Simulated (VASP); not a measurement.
# LiVO2 (R-3m) in VASP: single point with r2SCAN+U

Aim: the single point of LiVO2 with r2SCAN+U.

Program: VASP 6.6.1. These are calculated values, not measurements. Logs are shortened: lines on timing, memory, paths and dates and some standing lists are left out, and cuts for length are marked.

### 1 The cell of the first run

Symmetry: R-3m, No. 166, trigonal system. Conventional cell: a = 2.837 Å, b = 2.837 Å, c = 14.773 Å, α = 90.00°, β = 90.00°, γ = 120.00°. Within 3.0 Å of Li (site symmetry -3m) lie 6 O at 2.12 Å and 6 Li at 2.84 Å and 6 V at 2.96 Å. V (site symmetry -3m) has 6 O at 1.98 Å within 2.6 Å. O (site symmetry 3m) has 3 V at 1.98 Å and 3 Li at 2.12 Å within 2.6 Å.

### 2 Single point, r2SCAN+U, collinear spin, ferromagnetic start

File POSCAR:

```
LiVO2
1.0
    1.4186515200      0.8190588400      4.9244706700
   -1.4186515200      0.8190588400      4.9244706700
    0.0000000000     -1.6381176700      4.9244706700
Li V O
1 1 2
Direct
    0.0000000000      0.0000000000      0.0000000000
    0.5000000000      0.5000000000      0.5000000000
    0.2418000000      0.2418000000      0.2418000000
    0.7582000000      0.7582000000      0.7582000000
```

File INCAR.step1:

```
SYSTEM = LiVO2
ALGO     = Normal         ! electronic algorithm
EDIFF    = 1E-4           ! SCF threshold, eV
ENCUT    = 520            ! plane-wave cutoff, eV
GGA      = PE             ! functional
ISMEAR   = 0              ! smearing method
ISPIN    = 2              ! spin polarisation
LASPH    = .TRUE.         ! aspherical terms in the spheres
LCHARG   = .FALSE.        ! write CHGCAR
LDAU     = .TRUE.         ! DFT+U
LDAUJ    = 0 0.9 0      
LDAUL    = -1 2 -1        ! shell
LDAUTYPE = 1            
LDAUU    = 0 2.5 0        ! U, eV
LMAXMIX  = 4              ! l up to which the mixer works
LREAL    = .FALSE.        ! projectors in reciprocal space
LWAVE    = .TRUE.         ! write WAVECAR
MAGMOM   = 0 2 0 0        ! initial moments
NBANDS   = 26             ! bands
NELM     = 150            ! most SCF steps
PREC     = Accurate       ! precision mode
SIGMA    = 0.05           ! smearing width, eV
```

File INCAR.step2:

```
SYSTEM = LiVO2
ALGO     = Normal         ! electronic algorithm
EDIFF    = 1E-6           ! SCF threshold, eV
ENCUT    = 520            ! plane-wave cutoff, eV
ISIF     = 2              ! what is computed and relaxed
ISMEAR   = 0              ! smearing method
ISPIN    = 2              ! spin polarisation
ISTART   = 1            
LASPH    = .TRUE.         ! aspherical terms in the spheres
LCHARG   = .FALSE.        ! write CHGCAR
LDAU     = .TRUE.         ! DFT+U
LDAUJ    = 0 0.9 0      
LDAUL    = -1 2 -1        ! shell
LDAUPRINT= 1            
LDAUTYPE = 1            
LDAUU    = 0 2.5 0        ! U, eV
LMAXMIX  = 4              ! l up to which the mixer works
LMIXTAU  = .TRUE.       
LORBIT   = 11             ! projections on sites
LREAL    = .FALSE.        ! projectors in reciprocal space
LWAVE    = .FALSE.        ! write WAVECAR
MAGMOM   = 0 2 0 0        ! initial moments
METAGGA  = R2SCAN         ! meta-GGA
NBANDS   = 26             ! bands
NELM     = 150            ! most SCF steps
PREC     = Accurate       ! precision mode
SIGMA    = 0.05           ! smearing width, eV
```

File KPOINTS:

```
k-points
0
G
  8 8 8
  0 0 0
```

Potentials or basis: VASP PAW PBE potentials, release 64 (Li_sv, V_sv, O).

Launch:

```sh
$ cat potpaw_PBE.64/Li_sv/POTCAR potpaw_PBE.64/V_sv/POTCAR potpaw_PBE.64/O/POTCAR > POTCAR
$ cp INCAR.step1 INCAR
$ mpirun -np 1 vasp_std > vasp.out
$ cp INCAR.step2 INCAR
$ mpirun -np 1 vasp_std > vasp.out
```

OUTCAR:

```text
SYSTEM = LiVO2
   EDIFF = 1E-6
   ENCUT = 520
   ISIF = 2
   ISMEAR = 0
   ISPIN = 2
   ISTART = 1
   LASPH = .TRUE.
   LORBIT = 11
   LREAL = .FALSE.
   METAGGA = R2SCAN
   NELM = 150
   PREC = Accurate

 ion  position               nearest neighbor table
   1  0.000  0.000  0.000-   4 2.12   3 2.12   4 2.12   4 2.12   3 2.12   3 2.12
   2  0.500  0.500  0.500-   3 1.98   4 1.98   3 1.98   3 1.98   4 1.98   4 1.98
   3  0.242  0.242  0.242-   2 1.98   2 1.98   2 1.98   1 2.12   1 2.12   1 2.12
   4  0.758  0.758  0.758-   2 1.98   2 1.98   2 1.98   1 2.12   1 2.12   1 2.12

  LATTYP: Found a trigonal (rhomboedric) cell.
 ALAT       =     5.1897823556
 COS(alpha) =     0.8505543905

  Lattice vectors:

 A1 = (   1.4186515200,   0.8190588400,   4.9244706700)
 A2 = (  -1.4186515200,   0.8190588400,   4.9244706700)
 A3 = (   0.0000000000,  -1.6381176700,   4.9244706700)

Analysis of symmetry for initial positions (statically):
=====================================================================
 Subroutine PRICEL returns:
 Original cell was already a primitive cell.

 Routine SETGRP: Setting up the symmetry group for a
 trigonal (rhombohedral) supercell.

 Subroutine GETGRP returns: Found 12 space group operations
 (whereof 12 operations were pure point group operations)
 out of a pool of 12 trial point group operations.

The static configuration has the point symmetry D_3d.

Analysis of symmetry for dynamics (positions and initial velocities):
=====================================================================
 Subroutine PRICEL returns:
 Original cell was already a primitive cell.

 Routine SETGRP: Setting up the symmetry group for a
 trigonal (rhombohedral) supercell.

 Subroutine GETGRP returns: Found 12 space group operations
 (whereof 12 operations were pure point group operations)
 out of a pool of 12 trial point group operations.

The dynamic configuration has the point symmetry D_3d.

Analysis of structural, dynamic, and magnetic symmetry:
=====================================================================
 Subroutine PRICEL returns:
 Original cell was already a primitive cell.

 Routine SETGRP: Setting up the symmetry group for a
 trigonal (rhombohedral) supercell.

 Subroutine GETGRP returns: Found 12 space group operations
 (whereof 12 operations were pure point group operations)
 out of a pool of 12 trial point group operations.

The overall configuration has the point symmetry D_3d.

 Subroutine INISYM returns: Found 12 space group operations
 (whereof 12 operations are pure point group operations),
 and found     1 'primitive' translations

----------------------------------------------------------------------------------------

                                     Primitive cell

  volume of cell :      34.3322

  direct lattice vectors                    reciprocal lattice vectors
     1.418651520  0.819058840  4.924470670     0.352447372  0.203485585  0.067689170
    -1.418651520  0.819058840  4.924470670    -0.352447372  0.203485585  0.067689170
     0.000000000 -1.638117670  4.924470670     0.000000000 -0.406971170  0.067689170

  length of vectors
     5.189782356  5.189782356  5.189782354     0.412561943  0.412561943  0.412561944

  position of ions in fractional coordinates (direct lattice)
     0.000000000  0.000000000  0.000000000
     0.500000000  0.500000000  0.500000000
     0.241800000  0.241800000  0.241800000
     0.758200000  0.758200000  0.758200000

  ion indices of the primitive-cell ions
   primitive index   ion index
                 1           1
                 2           2
                 3           3
                 4           4

[... 63 lines left out ...]
   ISTART =      1    job   : 0-new  1-cont  2-samecut
   ICHARG =      0    charge: 1-file 2-atom 10-const
   ISPIN  =      2    spin polarized calculation?
   LNONCOLLINEAR =      F non collinear calculations
   LSORBIT =      F    spin-orbit coupling
   LASPH  =      T    aspherical Exc in radial PAW
   ENCUT  =  520.0 eV  38.22 Ry    6.18 a.u.   9.65  9.65  9.65*2*pi/ulx,y,z
   NELM   =    150;   NELMIN=  2; NELMDL=  0     # of ELM steps
   EDIFF  = 0.1E-05   stopping-criterion for ELM
   LREAL  =      F    real-space projection
   EDIFFG = 0.1E-04   stopping-criterion for IOM
   NSW    =      0    number of steps for IOM
   IBRION =     -1    ionic relax: 0-MD 1-quasi-New 2-CG
   NFREE  =      0    steps in history (QN), initial steepest desc. (CG)
   ISIF   =      2    stress and relaxation
   ISYM   =      2    0-nonsym 1-usesym 2-fastsym
   POTIM  = 0.5000    time-step for ionic-motion
   TEBEG  =    0.0;   TEEND  =   0.0 temperature during run
   PSTRESS=    0.0 pullay stress
   NELECT =      28.0000    total number of electrons
   NUPDOWN=      -1.0000    fix difference up-down
   EMIN   =  10.00;   EMAX   =-10.00  energy-range for DOS
   EFERMI =   0.00;   METHOD = LEGACY
   ISMEAR =     0;   SIGMA  =   0.05  broadening in eV -4-tet -1-fermi 0-gaus
   EFERMI_NEDOS =   21; number of points for ismear=-14 and -15
   IALGO  =     38    algorithm
   IMIX   =      4    mixing-type and parameters
     AMIX     =   0.40;   BMIX     =  1.00
     AMIX_MAG =   1.60;   BMIX_MAG =  1.00
  volume/ion in A,a.u.               =       8.58        57.92
  Fermi-wavevector in a.u.,A,eV,Ry     =   1.529538  2.890408 31.830650  2.339487
  Thomas-Fermi vector in A             =   2.637145
   LORBIT       =     11    0 simple, 1 ext, 2 COOP (PROOUT), +10 PAW based schemes
 LDA+U is selected, type is set to LDAUTYPE =  1
   angular momentum for each species LDAUL =    -1    2   -1
   U (eV)           for each species LDAUU =   0.0  2.5  0.0
   J (eV)           for each species LDAUJ =   0.0  0.9  0.0
   METAGGA = R2SCAN    functional components
   LHFCALC =     F    Hartree Fock is set to
   AEXX    =    0.0000 exact exchange contribution
   IVDW    =     0    specifies the selected vdW correction
   LEPSILON=     F    determine dielectric tensor
   LRPA    =     F    only Hartree local field effects (RPA)
 spin polarized calculation
 Gauss-broadening in eV      SIGMA  =   0.05
  energy-cutoff  :      520.00
  volume of cell :       34.33
 maximum number of plane-waves:       938
   NGX = 19   NGY = 19   NGZ = 19

atom =   2  type =  2  l = 2

 onsite density matrix

spin component  1

  0.5723 -0.0000 -0.0000 -0.3378 -0.0000
 -0.0000  0.5761 -0.0000 -0.0000 -0.3378
 -0.0000 -0.0000  0.1322  0.0000 -0.0000
 -0.3378 -0.0000  0.0000  0.5761 -0.0000
 -0.0000 -0.3378 -0.0000 -0.0000  0.5723

spin component  2

  0.1213 -0.0000  0.0000  0.0850 -0.0000
 -0.0000  0.1657 -0.0000 -0.0000  0.0850
  0.0000 -0.0000  0.0732 -0.0000 -0.0000
  0.0850 -0.0000 -0.0000  0.1657 -0.0000
 -0.0000  0.0850 -0.0000 -0.0000  0.1213

 occupancies and eigenvectors

  o =  0.0557  v =  0.0000  0.0000  0.0000  0.0000  0.0000 -0.7913  0.0000  0.0000  0.6114 -0.0000      0.0000  0.0000  0.0000  0.0000  0.0000  0.0000  0.0000  0.0000  0.0000  0.0000
  o =  0.0557  v =  0.0000  0.0000  0.0000  0.0000  0.0000  0.0000 -0.6114  0.0000  0.0000  0.7913      0.0000  0.0000  0.0000  0.0000  0.0000  0.0000  0.0000  0.0000  0.0000  0.0000
  o =  0.0732  v =  0.0000  0.0000  0.0000  0.0000  0.0000  0.0000 -0.0000 -1.0000  0.0000  0.0000      0.0000  0.0000  0.0000  0.0000  0.0000  0.0000  0.0000  0.0000  0.0000  0.0000
  o =  0.1322  v =  0.0000  0.0000  1.0000  0.0000  0.0000  0.0000  0.0000  0.0000  0.0000  0.0000      0.0000  0.0000  0.0000  0.0000  0.0000  0.0000  0.0000  0.0000  0.0000  0.0000
  o =  0.2313  v =  0.0000  0.0000  0.0000  0.0000  0.0000  0.0000  0.7913 -0.0000  0.0000  0.6114      0.0000  0.0000  0.0000  0.0000  0.0000  0.0000  0.0000  0.0000  0.0000  0.0000
  o =  0.2313  v =  0.0000  0.0000  0.0000  0.0000  0.0000  0.6114  0.0000  0.0000  0.7913 -0.0000      0.0000  0.0000  0.0000  0.0000  0.0000  0.0000  0.0000  0.0000  0.0000  0.0000
  o =  0.2365  v =  0.0000  0.7051 -0.0000  0.0000  0.7091  0.0000  0.0000  0.0000  0.0000  0.0000      0.0000  0.0000  0.0000  0.0000  0.0000  0.0000  0.0000  0.0000  0.0000  0.0000
  o =  0.2365  v = -0.7091  0.0000 -0.0000 -0.7051 -0.0000  0.0000  0.0000  0.0000  0.0000  0.0000      0.0000  0.0000  0.0000  0.0000  0.0000  0.0000  0.0000  0.0000  0.0000  0.0000
  o =  0.9120  v =  0.7051  0.0000 -0.0000 -0.7091 -0.0000  0.0000  0.0000  0.0000  0.0000  0.0000      0.0000  0.0000  0.0000  0.0000  0.0000  0.0000  0.0000  0.0000  0.0000  0.0000
  o =  0.9120  v =  0.0000 -0.7091  0.0000  0.0000  0.7051  0.0000  0.0000  0.0000  0.0000  0.0000      0.0000  0.0000  0.0000  0.0000  0.0000  0.0000  0.0000  0.0000  0.0000  0.0000

 number of electron      27.9999998 magnetization       2.0000000

 Free energy of the ion-electron system (eV)
  ---------------------------------------------------
  ext. energy  EPLUGINS =         0.00000000
  ---------------------------------------------------
  free energy    TOTEN  =       -37.76779847 eV

  energy without entropy =      -37.76779847  energy(sigma->0) =      -37.76779847

 E-fermi :   7.4326     XC(G=0): -12.4419

 val. band max:        7.0043789701   @ k =   0.5000   0.5000  -0.0000
 cond. band min:       8.5482455226   @ k =   0.5000   0.5000  -0.0000
 fundamental gap:      1.5438665525
 Fermi energy:         7.4325591770

 spin component 1

 k-point     1 :       0.0000    0.0000    0.0000
  band No.  band energies     occupation
      1     -60.6047      1.00000
      2     -39.8187      1.00000
      3     -33.5015      1.00000
      4     -33.2030      1.00000
      5     -33.2030      1.00000
      6     -14.2489      1.00000
[... 1385 lines left out ...]
     25      25.3903      0.00000
     26      26.8318      0.00000

 [... further k-points ...]
[... 5 lines left out ...]
  --------------------------------------------------------------------------------------
  -------------------------------------------------------------------------------------
  Total        5.1422391      5.1422391      1.2878140      0.0000000      0.0000000      0.0000000
  in kB      239.9723555    239.9723553     60.0982861      0.0000000      0.0000000      0.0000000
  external PRESSURE =     180.0143323 kB  Pullay stress =       0.0000000 kB

 VOLUME and BASIS-vectors are now :
 -----------------------------------------------------------------------------
  energy-cutoff  :      520.00
  volume of cell :       34.33
      direct lattice vectors                 reciprocal lattice vectors
     1.418651520  0.819058840  4.924470670     0.352447372  0.203485585  0.067689170
    -1.418651520  0.819058840  4.924470670    -0.352447372  0.203485585  0.067689170
     0.000000000 -1.638117670  4.924470670     0.000000000 -0.406971170  0.067689170

 POSITION                                       TOTAL-FORCE (eV/Angst)
 -----------------------------------------------------------------------------------
      0.00000      0.00000      0.00000         0.000000      0.000000      0.000000
      0.00000      0.00000      7.38671         0.000000      0.000000      0.000000
      0.00000      0.00000      3.57221         0.000000      0.000000      1.124428
      0.00000      0.00000     11.20120         0.000000     -0.000000     -1.124428
 -----------------------------------------------------------------------------------
    total drift:                               -0.000000      0.000000     -0.000000

  FREE ENERGIE OF THE ION-ELECTRON SYSTEM (eV)
  ---------------------------------------------------
  free  energy   TOTEN  =       -37.7677984735 eV

  energy  without entropy=      -37.7677984735  energy(sigma->0) =      -37.76779847

 total charge

# of ion       s       p       d       tot
------------------------------------------
    1        2.013   0.016   0.000   2.029
    2        2.247   6.293   3.042  11.582
    3        1.561   3.578   0.000   5.139
    4        1.561   3.578   0.000   5.139
--------------------------------------------------
tot          7.382  13.465   3.042  23.889

 magnetization (x)

# of ion       s       p       d       tot
------------------------------------------
    1        0.000  -0.000   0.000  -0.000
    2        0.016   0.012   1.777   1.805
    3        0.002   0.043   0.000   0.045
    4        0.002   0.043   0.000   0.045
--------------------------------------------------
tot          0.019   0.098   1.777   1.895
```

It took 18 min on 1 thread of Intel Xeon Platinum 8259CL at 2.50GHz (Skylake/Cascade Lake), shared host; peak memory 0.37 GiB.

Results:

| Property | Result |
| --- | --- |
| Free energy | -37.7678 eV |
| Largest force | 1.124 eV/Å |
| Band gap on the k mesh | 1.54 eV |
| Net moment | 2.00 μB per cell |
| Site moments | Li -0.00; V +1.80; O +0.04 μB |
| Valence electrons inside the program's atomic spheres | Li 2.03; V 11.58; O 5.14 |

Forces in eV/Å, atoms in the order of the input:
```
Li   0.000  0.000  0.000
V    0.000  0.000  0.000
O    0.000  0.000  1.124
O    0.000  0.000 -1.124
```

Levels at points of the mesh, in eV from the valence-band top:
Spin up:
```
           k point  band 11  band 12  band 13  band 14  band 15  band 16  band 17  band 18  band 19  band 20
(0.00, 0.00, 0.00)    -3.26    -2.73    -2.73    -1.78    -1.78     1.60     4.59     4.59     5.68     7.91
(0.50, 0.00, 0.00)    -5.45    -4.17    -3.63    -1.28    -0.02     2.01     4.63     4.70     9.46    10.29
(0.50, 0.50, 0.00)    -4.76    -4.20    -3.88    -1.59     0.00     1.98     4.80     5.17     7.05    11.92
(0.50, 0.50, 0.50)    -4.69    -2.80    -2.80    -1.77    -1.77     1.74     4.59     4.59     6.86     8.10
```
Spin down:
| k point | band 11 | band 12 | band 13 | band 14 | band 15 | band 16 |
| --- | --- | --- | --- | --- | --- | --- |
| (0.00, 0.00, 0.00) | -3.19 | -2.58 | -2.58 | 2.60 | 3.81 | 3.81 |
| (0.50, 0.00, 0.00) | -4.93 | -4.04 | -3.45 | 1.86 | 4.57 | 4.91 |
| (0.50, 0.50, 0.00) | -4.62 | -4.09 | -3.70 | 1.54 | 4.53 | 5.04 |
| (0.50, 0.50, 0.50) | -4.63 | -2.65 | -2.65 | 2.71 | 3.80 | 3.80 |

Eigenvalues of the final occupation matrices:
```tsv
site	spin	trace	eigenvalues
site 2 d	1	2.43	0.13 0.24 0.24 0.91 0.91
site 2 d	2	0.65	0.06 0.06 0.07 0.23 0.23
```

Caveat: the cutoff is under 1.25 times the usual one of these potentials, so pressure, stress and relaxed cells hold a basis-set (Pulay) error; the PAW data sets were made with another functional, which shifts forces and pressure a little. The state reached can hang on the start; a lower one may exist.
